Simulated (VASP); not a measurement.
# Li (Im-3m) in VASP: further runs

The runs below take Li through single point, with PBE.

Program: VASP 6.6.1. These are calculated values, not measurements. Logs are shortened: lines on timing, memory, paths and dates and some standing lists are left out, and cuts for length are marked.

## Step 1: The undisturbed crystal

The structure is cubic, space group Im-3m (No. 229). The conventional cell has a = 3.509 Å, b = 3.509 Å, c = 3.509 Å, α = 90.00°, β = 90.00°, γ = 90.00°. Li (site symmetry m-3m) has 8 Li at 3.04 Å as nearest neighbours.

## Step 2: Single point, PBE (volume scaled by 1.04)

Input file INCAR:

```
ALGO = Normal ; EDIFF = 1E-7
ENCUT = 520 ; GGA = PE
ISIF = 2 ; ISMEAR = -1
LASPH = True ; LCHARG = True
LELF = True ; LREAL = False
LVHAR = True ; LWAVE = False
NBANDS = 8 ; NELM = 80
PREC = Accurate ; SIGMA = 0.05
```

Input file KPOINTS:

```
k-points
0
Gamma
  11 11 11
```

Input file POSCAR:

```
Li
1.0
   -1.7777401479      1.7777401479      1.7777401479
    1.7777401479     -1.7777401479      1.7777401479
    1.7777401479      1.7777401479     -1.7777401479
Li
1
Direct
    0.0000000000      0.0000000000      0.0000000000
```

Potentials or basis: VASP PAW PBE potentials, release 64 (Li_sv).

Launch:

```
cat potpaw_PBE.64/Li_sv/POTCAR > POTCAR
mpirun -np 1 vasp_std > vasp.out
```

OUTCAR:

```text
EDIFF = 1E-7
   ENCUT = 520
   GGA = PE
   ISIF = 2
   ISMEAR = -1
   LASPH = True
   LREAL = False
   NELM = 80
   PREC = Accurate

 ion  position               nearest neighbor table
   1  0.000  0.000  0.000-

  LATTYP: Found a body centered cubic cell.
 ALAT       =     3.5554802958

  Lattice vectors:

 A1 = (  -1.7777401479,   1.7777401479,   1.7777401479)
 A2 = (   1.7777401479,  -1.7777401479,   1.7777401479)
 A3 = (   1.7777401479,   1.7777401479,  -1.7777401479)

Analysis of symmetry for initial positions (statically):
=====================================================================
 Subroutine PRICEL returns:
 Original cell was already a primitive cell.

 Routine SETGRP: Setting up the symmetry group for a
 body centered cubic supercell.

 Subroutine GETGRP returns: Found 48 space group operations
 (whereof 48 operations were pure point group operations)
 out of a pool of 48 trial point group operations.

The static configuration has the point symmetry O_h .

Analysis of symmetry for dynamics (positions and initial velocities):
=====================================================================
 Subroutine PRICEL returns:
 Original cell was already a primitive cell.

 Routine SETGRP: Setting up the symmetry group for a
 body centered cubic supercell.

 Subroutine GETGRP returns: Found 48 space group operations
 (whereof 48 operations were pure point group operations)
 out of a pool of 48 trial point group operations.

The dynamic configuration has the point symmetry O_h .

 Subroutine INISYM returns: Found 48 space group operations
 (whereof 48 operations are pure point group operations),
 and found     1 'primitive' translations

----------------------------------------------------------------------------------------

                                     Primitive cell

  volume of cell :      22.4732

  direct lattice vectors                    reciprocal lattice vectors
    -1.777740148  1.777740148  1.777740148     0.000000000  0.281255953  0.281255953
     1.777740148 -1.777740148  1.777740148     0.281255953  0.000000000  0.281255953
     1.777740148  1.777740148 -1.777740148     0.281255953  0.281255953  0.000000000

  length of vectors
     3.079136259  3.079136259  3.079136259     0.397755984  0.397755984  0.397755984

  position of ions in fractional coordinates (direct lattice)
     0.000000000  0.000000000  0.000000000

  ion indices of the primitive-cell ions
   primitive index   ion index
                 1           1

----------------------------------------------------------------------------------------

 KPOINTS: k-points

Automatic generation of k-mesh.
 Grid dimensions read from file:
 generate k-points for:   11   11   11

 Generating k-lattice:

  Cartesian coordinates                     Fractional coordinates (reciprocal lattice)
     0.000000000  0.025568723  0.025568723     0.090909091  0.000000000  0.000000000
     0.025568723  0.000000000  0.025568723     0.000000000  0.090909091  0.000000000
     0.025568723  0.025568723  0.000000000     0.000000000  0.000000000  0.090909091

  Length of vectors
     0.036159635  0.036159635  0.036159635

  Shift w.r.t. Gamma in fractional coordinates (k-lattice)
     0.000000000  0.000000000  0.000000000

 Subroutine IBZKPT returns following result:
 ===========================================

 Found     56 irreducible k-points:

 Following reciprocal coordinates:
            Coordinates               Weight
  0.000000  0.000000  0.000000      1.000000
  0.090909  0.000000  0.000000     12.000000
  0.181818  0.000000  0.000000     12.000000
  0.272727  0.000000  0.000000     12.000000
  0.363636  0.000000  0.000000     12.000000
  0.454545  0.000000  0.000000     12.000000
[... 16 lines left out ...]
  0.272727  0.181818  0.090909     48.000000
  0.363636  0.181818  0.090909     24.000000
 [... further k-points ...]
   k-points           NKPTS =     56   k-points in BZ     NKDIM =     56   number of bands    NBANDS=      8
   number of dos      NEDOS =    301   number of ions     NIONS =      1
   total plane-waves  NPLWV =  13824
   dimension x,y,z NGX =    24 NGY =   24 NGZ =   24
   dimension x,y,z NGXF=    48 NGYF=   48 NGZF=   48
   ions per type =               1
   NGX,Y,Z   is equivalent  to a cutoff of  12.96, 12.96, 12.96 a.u.
   NGXF,Y,Z  is equivalent  to a cutoff of  25.92, 25.92, 25.92 a.u.
 SYSTEM =  unknown system
   PREC   = accura    normal or accurate (medium, high low for compatibility)
   ISTART =      0    job   : 0-new  1-cont  2-samecut
   ICHARG =      2    charge: 1-file 2-atom 10-const
   ISPIN  =      1    spin polarized calculation?
   LNONCOLLINEAR =      F non collinear calculations
   LSORBIT =      F    spin-orbit coupling
   LASPH  =      T    aspherical Exc in radial PAW
   ENCUT  =  520.0 eV  38.22 Ry    6.18 a.u.   5.73  5.73  5.73*2*pi/ulx,y,z
   NELM   =     80;   NELMIN=  2; NELMDL= -5     # of ELM steps
   EDIFF  = 0.1E-06   stopping-criterion for ELM
   LREAL  =      F    real-space projection
   EDIFFG = 0.1E-05   stopping-criterion for IOM
   NSW    =      0    number of steps for IOM
   IBRION =     -1    ionic relax: 0-MD 1-quasi-New 2-CG
   NFREE  =      0    steps in history (QN), initial steepest desc. (CG)
   ISIF   =      2    stress and relaxation
   ISYM   =      2    0-nonsym 1-usesym 2-fastsym
   POTIM  = 0.5000    time-step for ionic-motion
   TEBEG  =    0.0;   TEEND  =   0.0 temperature during run
   PSTRESS=    0.0 pullay stress
   NELECT =       3.0000    total number of electrons
   NUPDOWN=      -1.0000    fix difference up-down
   EMIN   =  10.00;   EMAX   =-10.00  energy-range for DOS
   EFERMI =   0.00;   METHOD = LEGACY
   ISMEAR =    -1;   SIGMA  =   0.05  broadening in eV -4-tet -1-fermi 0-gaus
   EFERMI_NEDOS =   21; number of points for ismear=-14 and -15
   IALGO  =     38    algorithm
   IMIX   =      4    mixing-type and parameters
     AMIX     =   0.40;   BMIX     =  1.00
     AMIX_MAG =   1.60;   BMIX_MAG =  1.00
  volume/ion in A,a.u.               =      22.47       151.66
  Fermi-wavevector in a.u.,A,eV,Ry     =   0.836682  1.581099  9.524573  0.700036
  Thomas-Fermi vector in A             =   1.950447
   LORBIT       =      0    0 simple, 1 ext, 2 COOP (PROOUT), +10 PAW based schemes
   GGA     = PE    functional components
   LHFCALC =     F    Hartree Fock is set to
   AEXX    =    0.0000 exact exchange contribution
   IVDW    =     0    specifies the selected vdW correction
   LEPSILON=     F    determine dielectric tensor
   LRPA    =     F    only Hartree local field effects (RPA)
 non-spin polarized calculation
  energy-cutoff  :      520.00
  volume of cell :       22.47
 maximum number of plane-waves:       621
   NGX = 11   NGY = 11   NGZ = 11

 number of electron       3.0000000 magnetization

 Free energy of the ion-electron system (eV)
  ---------------------------------------------------
  ext. energy  EPLUGINS =         0.00000000
  ---------------------------------------------------
  free energy    TOTEN  =        -1.90120274 eV

  energy without entropy =       -1.89750285  energy(sigma->0) =       -1.89935280

 E-fermi :   0.3683     XC(G=0):  -6.7981

 val. band max:        0.3265047082   @ k =  -0.3636   0.4545   0.0909
 cond. band min:       0.3771671432   @ k =   0.4545   0.0000   0.0000
 fundamental gap:      0.0506624350
 Fermi energy:         0.3683209614

 k-point     1 :       0.0000    0.0000    0.0000
  band No.  band energies     occupation
      1     -46.3596      2.00000
      2      -3.0734      2.00000
      3      13.9110      0.00000
      4      13.9110      0.00000
      5      13.9110      0.00000
      6      18.4771      0.00000
      7      18.4771      0.00000
      8      18.4771      0.00000

 k-point     2 :       0.0909    0.0000    0.0000
  band No.  band energies     occupation
      1     -46.3586      2.00000
      2      -2.9230      2.00000
      3      12.9309      0.00000
      4      13.2555      0.00000
      5      13.6678      0.00000
      6      16.8621      0.00000
      7      17.0479      0.00000
      8      18.5003      0.00000

 k-point     3 :       0.1818    0.0000    0.0000
  band No.  band energies     occupation
      1     -46.3559      2.00000
      2      -2.4714      2.00000
      3      10.4691      0.00000
      4      12.1075      0.00000
      5      13.0379      0.00000
      6      15.5180      0.00000
      7      16.0394      0.00000
      8      18.3622      0.00000

 k-point     4 :       0.2727    0.0000    0.0000
  band No.  band energies     occupation
      1     -46.3523      2.00000
      2      -1.7222      2.00000
      3       7.7854      0.00000
      4      11.1020      0.00000
      5      12.3119      0.00000
      6      14.3521      0.00000
      7      15.9015      0.00000
      8      18.9482      0.00000

 k-point     5 :       0.3636    0.0000    0.0000
  band No.  band energies     occupation
      1     -46.3491      2.00000
      2      -0.7046      2.00000
      3       5.3928      0.00000
      4      10.3976      0.00000
      5      11.7380      0.00000
      6      13.5717      0.00000
      7      16.0198      0.00000
      8      20.0098      0.00000
[... 177 lines left out ...]
 k-point    22 :       0.1818    0.1818    0.0909
  band No.  band energies     occupation
      1     -46.3489      2.00000
      2      -0.5205      2.00000
      3       6.5183      0.00000
      4       7.6217      0.00000
      5       9.4047      0.00000
      6      18.0520      0.00000
      7      18.2445      0.00000
      8      21.1050      0.00000

 k-point    23 :       0.2727    0.1818    0.0909
  band No.  band energies     occupation
      1     -46.3470      2.00000
      2       0.6365      0.00933
      3       4.5940      0.00000
      4       6.8522      0.00000
      5       9.0253      0.00000
      6      18.4531      0.00000
      7      19.0084      0.00000
      8      21.9172      0.00000

 k-point    24 :       0.3636    0.1818    0.0909
  band No.  band energies     occupation
      1     -46.3462      2.00000
      2       1.5367      0.00000
      3       3.3840      0.00000
      4       6.6411      0.00000
      5       8.8995      0.00000
      6      18.5037      0.00000
      7      19.3899      0.00000
      8      22.5776      0.00000

 [... further k-points ...]
[... 5 lines left out ...]
  --------------------------------------------------------------------------------------
  -------------------------------------------------------------------------------------
  Total       -0.1791357     -0.1791357     -0.1791357     -0.0000000      0.0000000     -0.0000000
  in kB      -12.7710850    -12.7710850    -12.7710850     -0.0000000      0.0000000     -0.0000000
  external PRESSURE =     -12.7710850 kB  Pullay stress =       0.0000000 kB

 VOLUME and BASIS-vectors are now :
 -----------------------------------------------------------------------------
  energy-cutoff  :      520.00
  volume of cell :       22.47
      direct lattice vectors                 reciprocal lattice vectors
    -1.777740148  1.777740148  1.777740148     0.000000000  0.281255953  0.281255953
     1.777740148 -1.777740148  1.777740148     0.281255953  0.000000000  0.281255953
     1.777740148  1.777740148 -1.777740148     0.281255953  0.281255953  0.000000000

 POSITION                                       TOTAL-FORCE (eV/Angst)
 -----------------------------------------------------------------------------------
      0.00000      0.00000      0.00000        -0.000000     -0.000000     -0.000000
 -----------------------------------------------------------------------------------
    total drift:                               -0.000000      0.000000     -0.000000

  FREE ENERGIE OF THE ION-ELECTRON SYSTEM (eV)
  ---------------------------------------------------
  free  energy   TOTEN  =        -1.9012027411 eV

  energy  without entropy=       -1.8975028507  energy(sigma->0) =       -1.89935280
```

It took 7.5 s on 1 thread of Intel Xeon Platinum 8259CL at 2.50GHz (Skylake/Cascade Lake), shared host; peak memory 0.13 GiB.

What came out:

```
Free energy            : -1.9012 eV
Band gap on the k mesh : none (metal or under the smearing width)
```

Levels at points of the mesh, in eV from the Fermi level:
| k point | band 1 | band 2 | band 3 | band 4 | band 5 | band 6 |
| --- | --- | --- | --- | --- | --- | --- |
| (0.00, 0.00, 0.00) | -46.73 | -3.44 | 13.54 | 13.54 | 13.54 | 18.11 |

Caveat: the cutoff is under 1.25 times the usual one of these potentials, so pressure, stress and relaxed cells hold a basis-set (Pulay) error.

(Continued in part 2 of 2.)
